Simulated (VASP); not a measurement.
# FeSe2 (Pa-3) in VASP: relaxation of cell and atoms with r2SCAN+rVV10

Aim: the relaxation of cell and atoms of FeSe2 with r2SCAN+rVV10.

All numbers are computed with VASP 6.6.1; they aren't measurements. Logs are shortened: lines on timing, memory, paths and dates and some standing lists are left out, and cuts for length are marked.

## (1) The cell of the first run

It takes space group Pa-3 (No. 205, cubic). Conventional cell: a = 5.766 Å, b = 5.766 Å, c = 5.766 Å, α = 90.00°, β = 90.00°, γ = 90.00°. Within 3.2 Å of Fe (site symmetry -3) lie 6 Se at 2.39 Å. Se (site symmetry 3) has 3 Fe at 2.39 Å and 1 Se at 2.45 Å within 3.2 Å.

## (2) Relaxation of cell and atoms, r2SCAN+rVV10

File POSCAR:

```
FeSe2
1.0
    5.7663343000      0.0000000000      0.0000000000
    0.0000000000      5.7663343000      0.0000000000
    0.0000000000      0.0000000000      5.7663343000
Fe Se
4 8
Direct
    0.5000000000      0.5000000000      0.0000000000
    0.5000000000      0.0000000000      0.5000000000
    0.0000000000      0.5000000000      0.5000000000
    0.0000000000      0.0000000000      0.0000000000
    0.1227318500      0.8772681500      0.3772681500
    0.8772681500      0.3772681500      0.1227318500
    0.3772681500      0.1227318500      0.8772681500
    0.6227318500      0.6227318500      0.6227318500
    0.8772681500      0.1227318500      0.6227318500
    0.1227318500      0.6227318500      0.8772681500
    0.6227318500      0.8772681500      0.1227318500
    0.3772681500      0.3772681500      0.3772681500
```

File INCAR.step1:

```
SYSTEM = FeSe2
  ALGO = Normal
  EDIFF = 1E-4
  ENCUT = 600
  GGA = PE
  ISMEAR = 0
  KPAR = 4
  LASPH = .True.
  LCHARG = .False.
  LREAL = .False.
  LWAVE = .True.
  NELM = 60
  PREC = Accurate
  SIGMA = 0.01
```

File INCAR.step2:

```
SYSTEM = FeSe2
  ALGO = Normal
  BPARAM = 11.95
  CPARAM = 0.0093
  EDIFF = 1E-6
  EDIFFG = -0.005
  ENCUT = 600
  IBRION = 2
  ISIF = 3
  ISMEAR = 0
  ISTART = 1
  IVDW_NL = 2
  KPAR = 4
  LASPH = .True.
  LCHARG = .False.
  LMIXTAU = .True.
  LREAL = .False.
  LUSE_VDW = .True.
  LWAVE = .False.
  METAGGA = R2SCAN
  NELM = 60
  NSW = 80
  PREC = Accurate
  SIGMA = 0.01
```

File KPOINTS:

```
k-points
0
Gamma
  6 6 6
  0 0 0
```

Potentials or basis: VASP PAW PBE potentials, release 64 (Fe, Se).

Launch:

```sh
cat potpaw_PBE.64/Fe/POTCAR potpaw_PBE.64/Se/POTCAR > POTCAR
cp INCAR.step1 INCAR
mpirun -np 4 vasp_std > vasp.out
cp INCAR.step2 INCAR
mpirun -np 4 vasp_std > vasp.out
```

OUTCAR:

```text
SYSTEM = FeSe2
   BPARAM = 11.95
   EDIFF = 1E-6
   EDIFFG = -0.005
   ENCUT = 600
   IBRION = 2
   ISIF = 3
   ISMEAR = 0
   ISTART = 1
   IVDW_NL = 2
   LASPH = .True.
   LREAL = .False.
   METAGGA = R2SCAN
   NELM = 60
   NSW = 80
   PREC = Accurate

 ion  position               nearest neighbor table
   1  0.500  0.500  0.000-   6 2.39   7 2.39   8 2.39  10 2.39  11 2.39  12 2.39
   2  0.500  0.000  0.500-   5 2.39   7 2.39   8 2.39   9 2.39  11 2.39  12 2.39
   3  0.000  0.500  0.500-   5 2.39   6 2.39   8 2.39   9 2.39  10 2.39  12 2.39
   4  0.000  0.000  0.000-   5 2.39   6 2.39   7 2.39   9 2.39  10 2.39  11 2.39
   5  0.123  0.877  0.377-   2 2.39   3 2.39   4 2.39   9 2.45
   6  0.877  0.377  0.123-   1 2.39   3 2.39   4 2.39  10 2.45
   7  0.377  0.123  0.877-   1 2.39   2 2.39   4 2.39  11 2.45
   8  0.623  0.623  0.623-   1 2.39   2 2.39   3 2.39  12 2.45
   9  0.877  0.123  0.623-   2 2.39   3 2.39   4 2.39   5 2.45
  10  0.123  0.623  0.877-   1 2.39   3 2.39   4 2.39   6 2.45
  11  0.623  0.877  0.123-   1 2.39   2 2.39   4 2.39   7 2.45
  12  0.377  0.377  0.377-   1 2.39   2 2.39   3 2.39   8 2.45

  LATTYP: Found a simple cubic cell.
 ALAT       =     5.7663343000

  Lattice vectors:

 A1 = (   5.7663343000,   0.0000000000,   0.0000000000)
 A2 = (   0.0000000000,   5.7663343000,   0.0000000000)
 A3 = (   0.0000000000,   0.0000000000,   5.7663343000)

Analysis of symmetry for initial positions (statically):
=====================================================================
 Subroutine PRICEL returns:
 Original cell was already a primitive cell.

 Routine SETGRP: Setting up the symmetry group for a
 simple cubic supercell.

 Subroutine GETGRP returns: Found 24 space group operations
 (whereof  6 operations were pure point group operations)
 out of a pool of 48 trial point group operations.

The static configuration has the point symmetry S_6 .
 The point group associated with its full space group is T_h .

Analysis of symmetry for dynamics (positions and initial velocities):
=====================================================================
 Subroutine PRICEL returns:
 Original cell was already a primitive cell.

 Routine SETGRP: Setting up the symmetry group for a
 simple cubic supercell.

 Subroutine GETGRP returns: Found 24 space group operations
 (whereof  6 operations were pure point group operations)
 out of a pool of 48 trial point group operations.

The dynamic configuration has the point symmetry S_6 .
 The point group associated with its full space group is T_h .

 Subroutine INISYM returns: Found 24 space group operations
 (whereof  6 operations are pure point group operations),
 and found     1 'primitive' translations

----------------------------------------------------------------------------------------

                                     Primitive cell

  volume of cell :     191.7341

  direct lattice vectors                    reciprocal lattice vectors
     5.766334300  0.000000000  0.000000000     0.173420400  0.000000000  0.000000000
     0.000000000  5.766334300  0.000000000     0.000000000  0.173420400  0.000000000
     0.000000000  0.000000000  5.766334300     0.000000000  0.000000000  0.173420400

  length of vectors
     5.766334300  5.766334300  5.766334300     0.173420400  0.173420400  0.173420400

  position of ions in fractional coordinates (direct lattice)
     0.500000000  0.500000000  0.000000000
     0.500000000  0.000000000  0.500000000
     0.000000000  0.500000000  0.500000000
     0.000000000  0.000000000  0.000000000
     0.122731850  0.877268150  0.377268150
     0.877268150  0.377268150  0.122731850
     0.377268150  0.122731850  0.877268150
     0.622731850  0.622731850  0.622731850
     0.877268150  0.122731850  0.622731850
     0.122731850  0.622731850  0.877268150
     0.622731850  0.877268150  0.122731850
     0.377268150  0.377268150  0.377268150

  ion indices of the primitive-cell ions
   primitive index   ion index
                 1           1
                 2           2
                 3           3
                 4           4
                 5           5
                 6           6
                 7           7
                 8           8
                 9           9
                10          10
                11          11
                12          12

----------------------------------------------------------------------------------------

 KPOINTS: k-points

Automatic generation of k-mesh.
 Grid dimensions read from file:
 generate k-points for:    6    6    6

 Generating k-lattice:

  Cartesian coordinates                     Fractional coordinates (reciprocal lattice)
     0.028903400  0.000000000  0.000000000     0.166666667  0.000000000  0.000000000
     0.000000000  0.028903400  0.000000000     0.000000000  0.166666667  0.000000000
     0.000000000  0.000000000  0.028903400     0.000000000  0.000000000  0.166666667

  Length of vectors
     0.028903400  0.028903400  0.028903400

  Shift w.r.t. Gamma in fractional coordinates (k-lattice)
     0.000000000  0.000000000  0.000000000

 Subroutine IBZKPT returns following result:
 ===========================================

 Found     24 irreducible k-points:

 Following reciprocal coordinates:
            Coordinates               Weight
  0.000000  0.000000  0.000000      1.000000
  0.166667  0.000000  0.000000      6.000000
  0.333333  0.000000  0.000000      6.000000
  0.500000  0.000000  0.000000      3.000000
  0.166667  0.166667  0.000000     12.000000
  0.333333  0.166667  0.000000     12.000000
[... 16 lines left out ...]
  0.500000  0.500000  0.333333      6.000000
  0.500000  0.500000  0.500000      1.000000
   k-points           NKPTS =     24   k-points in BZ     NKDIM =     24   number of bands    NBANDS=     48
   number of dos      NEDOS =    301   number of ions     NIONS =     12
   total plane-waves  NPLWV = 110592
   dimension x,y,z NGX =    48 NGY =   48 NGZ =   48
   dimension x,y,z NGXF=    96 NGYF=   96 NGZF=   96
   ions per type =               4   8
   NGX,Y,Z   is equivalent  to a cutoff of  13.84, 13.84, 13.84 a.u.
   NGXF,Y,Z  is equivalent  to a cutoff of  27.68, 27.68, 27.68 a.u.
 SYSTEM =  FeSe2
   PREC   = accura    normal or accurate (medium, high low for compatibility)
   ISTART =      1    job   : 0-new  1-cont  2-samecut
   ICHARG =      0    charge: 1-file 2-atom 10-const
   ISPIN  =      1    spin polarized calculation?
   LNONCOLLINEAR =      F non collinear calculations
   LSORBIT =      F    spin-orbit coupling
   LASPH  =      T    aspherical Exc in radial PAW
   ENCUT  =  600.0 eV  44.10 Ry    6.64 a.u.  11.52 11.52 11.52*2*pi/ulx,y,z
   NELM   =     60;   NELMIN=  2; NELMDL=  0     # of ELM steps
   EDIFF  = 0.1E-05   stopping-criterion for ELM
   LREAL  =      F    real-space projection
   EDIFFG = -.5E-02   stopping-criterion for IOM
   NSW    =     80    number of steps for IOM
   IBRION =      2    ionic relax: 0-MD 1-quasi-New 2-CG
   NFREE  =      1    steps in history (QN), initial steepest desc. (CG)
   ISIF   =      3    stress and relaxation
   ISYM   =      2    0-nonsym 1-usesym 2-fastsym
   POTIM  = 0.5000    time-step for ionic-motion
   TEBEG  =    0.0;   TEEND  =   0.0 temperature during run
   PSTRESS=    0.0 pullay stress
   NELECT =      80.0000    total number of electrons
   NUPDOWN=      -1.0000    fix difference up-down
   EMIN   =  10.00;   EMAX   =-10.00  energy-range for DOS
   EFERMI =   0.00;   METHOD = LEGACY
   ISMEAR =     0;   SIGMA  =   0.01  broadening in eV -4-tet -1-fermi 0-gaus
   EFERMI_NEDOS =   21; number of points for ismear=-14 and -15
   IALGO  =     38    algorithm
   IMIX   =      4    mixing-type and parameters
     AMIX     =   0.40;   BMIX     =  1.00
     AMIX_MAG =   1.60;   BMIX_MAG =  1.00
  volume/ion in A,a.u.               =      15.98       107.82
  Fermi-wavevector in a.u.,A,eV,Ry     =   1.223315  2.311730 20.361117  1.496500
  Thomas-Fermi vector in A             =   2.358430
   LORBIT       =      0    0 simple, 1 ext, 2 COOP (PROOUT), +10 PAW based schemes
   METAGGA = R2SCAN    functional components
   LHFCALC =     F    Hartree Fock is set to
   AEXX    =    0.0000 exact exchange contribution
   IVDW_NL    =     2    kernel type
   BPARAM     =11.9500
   IVDW    =     0    specifies the selected vdW correction
   LEPSILON=     F    determine dielectric tensor
   LRPA    =     F    only Hartree local field effects (RPA)
 conjugate gradient relaxation of ions
 non-spin polarized calculation
 Gauss-broadening in eV      SIGMA  =   0.01
  energy-cutoff  :      600.00
  volume of cell :      191.73
 maximum number of plane-waves:      6432
 NGX is ok and might be reduce to    48
   NGX = 23   NGY = 23   NGZ = 23

--------------------------------------- Ionic step        1  -------------------------------------------

 number of electron      79.9999971 magnetization

 Free energy of the ion-electron system (eV)
  ---------------------------------------------------
  ext. energy  EPLUGINS =         0.00000000
  ---------------------------------------------------
  free energy    TOTEN  =      -173.77857953 eV

  energy without entropy =     -173.77857953  energy(sigma->0) =     -173.77857953

------------------------ aborting loop because EDIFF is reached ----------------------------------------

  FORCE on cell =-STRESS in cart. coord.  units (eV):
  Direction    XX          YY          ZZ          XY          YZ          ZX
  --------------------------------------------------------------------------------------
  -------------------------------------------------------------------------------------
  Total       -1.0374561     -1.0374561     -1.0374561      0.0000000     -0.0000000      0.0000000
  in kB       -8.6692366     -8.6692366     -8.6692366      0.0000000     -0.0000000      0.0000000
  external PRESSURE =      -8.6692366 kB  Pullay stress =       0.0000000 kB
[... 261 lines left out ...]
  energy  without entropy=     -173.7821304140  energy(sigma->0) =     -173.78213041

--------------------------------------- Ionic step        7  -------------------------------------------

 number of electron      79.9999974 magnetization

 Free energy of the ion-electron system (eV)
  ---------------------------------------------------
  ext. energy  EPLUGINS =         0.00000000
  ---------------------------------------------------
  free energy    TOTEN  =      -173.78214156 eV

  energy without entropy =     -173.78214156  energy(sigma->0) =     -173.78214156

 E-fermi :   6.0180     XC(G=0): -12.0903

 val. band max:        5.9556284272   @ k =   0.5000   0.0000   0.0000
 cond. band min:       6.3988807679   @ k =   0.0000   0.0000   0.0000
 fundamental gap:      0.4432523407
 Fermi energy:         6.0179560996

 k-point     1 :       0.0000    0.0000    0.0000
  band No.  band energies     occupation
      1     -10.7858      2.00000
      2      -8.6019      2.00000
      3      -8.6019      2.00000
      4      -8.6019      2.00000
      5      -7.0271      2.00000
      6      -7.0271      2.00000
[... 1252 lines left out ...]
  FREE ENERGIE OF THE ION-ELECTRON SYSTEM (eV)
  ---------------------------------------------------
  free  energy   TOTEN  =      -173.7821415622 eV

  energy  without entropy=     -173.7821415622  energy(sigma->0) =     -173.78214156

 reached required accuracy - stopping structural energy minimisation
```

Run time: 21 min. Hardware: 4 MPI ranks of Intel Xeon 6975P-C (Granite Rapids), shared host; peak memory 0.9 GiB.

What came out:

```
Free energy                            : -173.7821 eV
Relaxed volume                         : 15.87 Å³/atom
Relaxed cell                           : a = 5.754 Å, b = 5.754 Å, c = 5.754 Å, α = 90.00°, β = 90.00°, γ = 90.00°
Space group after relaxing (to 0.05 Å) : Pa-3 (No. 205)
Energy gained by relaxing              : 0.3 meV/atom
Ionic steps                            : 7
Pressure after relaxing                : 0.0 GPa
Band gap on the k mesh                 : 0.44 eV, indirect (the least direct gap lies 4.8 meV higher)
```

The path:
```csv
step,energy change (eV),largest force (eV/Å),pressure (GPa),volume (Å³)
1,0.0000,0.0180,-0.87,191.73
2,-0.0008,0.0297,0.81,189.35
3,-0.0036,0.0068,0.01,190.45
4,-0.0036,0.0065,0.02,190.48
5,-0.0026,0.0061,-0.44,191.11
6,-0.0036,0.0063,-0.02,190.50
7,-0.0036,0.0018,-0.03,190.49
```

Final structure:
```yaml
crystal:
  lattice:
    - [5.75385, 0.00000, 0.00000]
    - [0.00000, 5.75385, 0.00000]
    - [0.00000, 0.00000, 5.75385]
  atoms:
    - { symbol: Fe, position: [0.50000, 0.50000, 0.00000] }
    - { symbol: Fe, position: [0.50000, 0.00000, 0.50000] }
    - { symbol: Fe, position: [0.00000, 0.50000, 0.50000] }
    - { symbol: Fe, position: [0.00000, 0.00000, 0.00000] }
    - { symbol: Se, position: [0.12272, 0.87728, 0.37728] }
    - { symbol: Se, position: [0.87728, 0.37728, 0.12272] }
    - { symbol: Se, position: [0.37728, 0.12272, 0.87728] }
    - { symbol: Se, position: [0.62272, 0.62272, 0.62272] }
    - { symbol: Se, position: [0.87728, 0.12272, 0.62272] }
    - { symbol: Se, position: [0.12272, 0.62272, 0.87728] }
    - { symbol: Se, position: [0.62272, 0.87728, 0.12272] }
    - { symbol: Se, position: [0.37728, 0.37728, 0.37728] }
```

Levels at points of the mesh, in eV from the valence-band top:
```tsv
k point	band 37	band 38	band 39	band 40	band 41	band 42	band 43	band 44
(0.00, 0.00, 0.00)	-0.13	0.00	0.00	0.00	0.44	1.50	1.50	1.50
(0.50, 0.00, 0.00)	-0.08	-0.08	0.00	0.00	1.60	1.60	1.78	1.78
(0.50, 0.50, 0.00)	-0.13	-0.13	-0.13	-0.13	1.82	1.82	1.82	1.82
(0.50, 0.50, 0.50)	-0.35	-0.35	-0.35	-0.35	1.52	1.52	1.52	1.52
```

Caveat: the PAW data sets were made with another functional, which shifts forces and pressure a little. r2SCAN opens gaps a little over a GGA but as a rule still falls short of measured ones.
